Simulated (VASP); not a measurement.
# ScPd (Pm-3m) in VASP: notebook, part 2 of 2

VASP 6.6.1. The steps go on from the part before.

## (3) Relaxation of cell and atoms, r2SCAN

This run uses another cell than the first one, of 17.69 Å³/atom.

File POSCAR:

```
ScPd
1.0
    3.2830000000      0.0000000000      0.0000000000
    0.0000000000      3.2830000000      0.0000000000
    0.0000000000      0.0000000000      3.2830000000
Sc Pd
1 1
Direct
    0.5000000000      0.5000000000      0.5000000000
    0.0000000000      0.0000000000      0.0000000000
```

File INCAR.step1:

```
PREC = Accurate
ENCUT = 600
ISMEAR = -1
SIGMA = 0.1
LREAL = F
LASPH = T
NELM = 100
GGA = PE
ALGO = Normal
EDIFF = 1E-4
LWAVE = T
LCHARG = F
```

File INCAR.step2:

```
PREC = Accurate
ENCUT = 600
EDIFF = 1E-7
ISMEAR = -1
SIGMA = 0.1
LREAL = F
LASPH = T
NELM = 100
ALGO = Normal
ISIF = 3
LWAVE = F
LCHARG = F
METAGGA = R2SCAN
LMIXTAU = T
IBRION = 2
NSW = 100
EDIFFG = -0.002
ISTART = 1
```

File KPOINTS:

```
Automatic mesh
0
Gamma
  12 12 12
```

Potentials or basis: VASP PAW PBE potentials, release 64 (Sc_sv, Pd).

Launch:

```console
$ cat potpaw_PBE.64/Sc_sv/POTCAR potpaw_PBE.64/Pd/POTCAR > POTCAR
$ cp INCAR.step1 INCAR
$ mpirun -np 1 vasp_std > vasp.out
$ cp INCAR.step2 INCAR
$ mpirun -np 1 vasp_std > vasp.out
```

OUTCAR:

```text
PREC = Accurate
   ENCUT = 600
   EDIFF = 1E-7
   ISMEAR = -1
   LREAL = F
   LASPH = T
   NELM = 100
   ISIF = 3
   METAGGA = R2SCAN
   IBRION = 2
   NSW = 100
   EDIFFG = -0.002
   ISTART = 1

 ion  position               nearest neighbor table
   1  0.500  0.500  0.500-   2 2.84   2 2.84   2 2.84   2 2.84   2 2.84   2 2.84   2 2.84   2 2.84

   2  0.000  0.000  0.000-   1 2.84   1 2.84   1 2.84   1 2.84   1 2.84   1 2.84   1 2.84   1 2.84

  LATTYP: Found a simple cubic cell.
 ALAT       =     3.2830000000

  Lattice vectors:

 A1 = (   3.2830000000,   0.0000000000,   0.0000000000)
 A2 = (   0.0000000000,   3.2830000000,   0.0000000000)
 A3 = (   0.0000000000,   0.0000000000,   3.2830000000)

Analysis of symmetry for initial positions (statically):
=====================================================================
 Subroutine PRICEL returns:
 Original cell was already a primitive cell.

 Routine SETGRP: Setting up the symmetry group for a
 simple cubic supercell.

 Subroutine GETGRP returns: Found 48 space group operations
 (whereof 48 operations were pure point group operations)
 out of a pool of 48 trial point group operations.

The static configuration has the point symmetry O_h .

Analysis of symmetry for dynamics (positions and initial velocities):
=====================================================================
 Subroutine PRICEL returns:
 Original cell was already a primitive cell.

 Routine SETGRP: Setting up the symmetry group for a
 simple cubic supercell.

 Subroutine GETGRP returns: Found 48 space group operations
 (whereof 48 operations were pure point group operations)
 out of a pool of 48 trial point group operations.

The dynamic configuration has the point symmetry O_h .

 Subroutine INISYM returns: Found 48 space group operations
 (whereof 48 operations are pure point group operations),
 and found     1 'primitive' translations

[... 134 lines left out ...]

 number of electron      21.0000004 magnetization

 Free energy of the ion-electron system (eV)
  ---------------------------------------------------
  ext. energy  EPLUGINS =         0.00000000
  ---------------------------------------------------
  free energy    TOTEN  =       -36.18192150 eV

  energy without entropy =      -36.13890492  energy(sigma->0) =      -36.16041321

------------------------ aborting loop because EDIFF is reached ----------------------------------------

  FORCE on cell =-STRESS in cart. coord.  units (eV):
  Direction    XX          YY          ZZ          XY          YZ          ZX
  --------------------------------------------------------------------------------------
  -------------------------------------------------------------------------------------
  Total        0.4418255      0.4418255      0.4418255      0.0000000      0.0000000     -0.0000000
  in kB       20.0054666     20.0054666     20.0054666      0.0000000      0.0000000     -0.0000000
  external PRESSURE =      20.0054666 kB  Pullay stress =       0.0000000 kB
[... 59 lines left out ...]
--------------------------------------- Ionic step        3  -------------------------------------------

 number of electron      21.0000001 magnetization

 Free energy of the ion-electron system (eV)
  ---------------------------------------------------
  ext. energy  EPLUGINS =         0.00000000
  ---------------------------------------------------
  free energy    TOTEN  =       -36.18537158 eV

  energy without entropy =      -36.14221457  energy(sigma->0) =      -36.16379307

 E-fermi :   7.2957     XC(G=0): -12.5312

 val. band max:        7.2533984713   @ k =   0.4167   0.3333   0.2500
 cond. band min:       7.3092970103   @ k =   0.5000   0.4167   0.2500
 fundamental gap:      0.0558985389
 Fermi energy:         7.2957255805

 k-point     1 :       0.0000    0.0000    0.0000
  band No.  band energies     occupation
      1     -44.7892      2.00000
      2     -22.3449      2.00000
      3     -22.3449      2.00000
      4     -22.3449      2.00000
      5       0.2082      2.00000
      6       2.4312      2.00000
      7       2.4312      2.00000
      8       4.3042      2.00000
      9       4.3042      2.00000
     10       4.3042      2.00000
     11       8.6276      0.00000
     12       8.6276      0.00000
     13      10.6732      0.00000
     14      10.6732      0.00000
[... 377 lines left out ...]
      1     -44.7590      2.00000
      2     -22.5140      2.00000
      3     -22.4735      2.00000
      4     -22.3173      2.00000
      5       2.4793      2.00000
      6       2.6685      2.00000
      7       3.6388      2.00000
      8       3.7821      2.00000
      9       4.4079      2.00000
     10       5.5755      2.00000
     11       7.4263      0.42640
     12       8.4613      0.00002
     13       8.8869      0.00000
     14       9.9844      0.00000

 [... further k-points ...]

------------------------ aborting loop because EDIFF is reached ----------------------------------------

  FORCE on cell =-STRESS in cart. coord.  units (eV):
  Direction    XX          YY          ZZ          XY          YZ          ZX
  --------------------------------------------------------------------------------------
  -------------------------------------------------------------------------------------
  Total        0.0015097      0.0015097      0.0015097     -0.0000000      0.0000000      0.0000000
  in kB        0.0672833      0.0672833      0.0672833     -0.0000000      0.0000000      0.0000000
  external PRESSURE =       0.0672833 kB  Pullay stress =       0.0000000 kB
[... 17 lines left out ...]
  FREE ENERGIE OF THE ION-ELECTRON SYSTEM (eV)
  ---------------------------------------------------
  free  energy   TOTEN  =       -36.1853715791 eV

  energy  without entropy=      -36.1422145683  energy(sigma->0) =      -36.16379307

 reached required accuracy - stopping structural energy minimisation
```

Wall time 3.9 min (1 thread of Intel Xeon 6975P-C (Granite Rapids), shared host); peak memory 0.21 GiB.

Results:

```
Free energy                           : -36.1854 eV
Relaxed volume                        : 17.97 Å³/atom
Relaxed cell                          : a = 3.300 Å, b = 3.300 Å, c = 3.300 Å, α = 90.00°, β = 90.00°, γ = 90.00°
Space group after relaxing (to 0.1 Å) : Pm-3m (No. 221)
Energy gained by relaxing             : 1.7 meV/atom
Ionic steps                           : 3
Pressure after relaxing               : 0.0 GPa
Band gap on the k mesh                : zero (an odd number of electrons rules out a gap without spin polarisation)
```

Step by step:
```csv
step,energy change (eV),largest force (eV/Å),pressure (GPa),volume (Å³)
1,0.0000,0.0000,2.00,35.38
2,0.0000,0.0000,-1.86,36.53
3,-0.0035,0.0000,0.01,35.95
```

Final structure:
```
CELL_PARAMETERS angstrom
3.30036 0.00000 0.00000
0.00000 3.30036 0.00000
0.00000 0.00000 3.30036
ATOMIC_POSITIONS crystal
Sc 0.50000 0.50000 0.50000
Pd 0.00000 0.00000 0.00000
```

Caveat: the PAW data sets were made with another functional, which shifts forces and pressure a little.
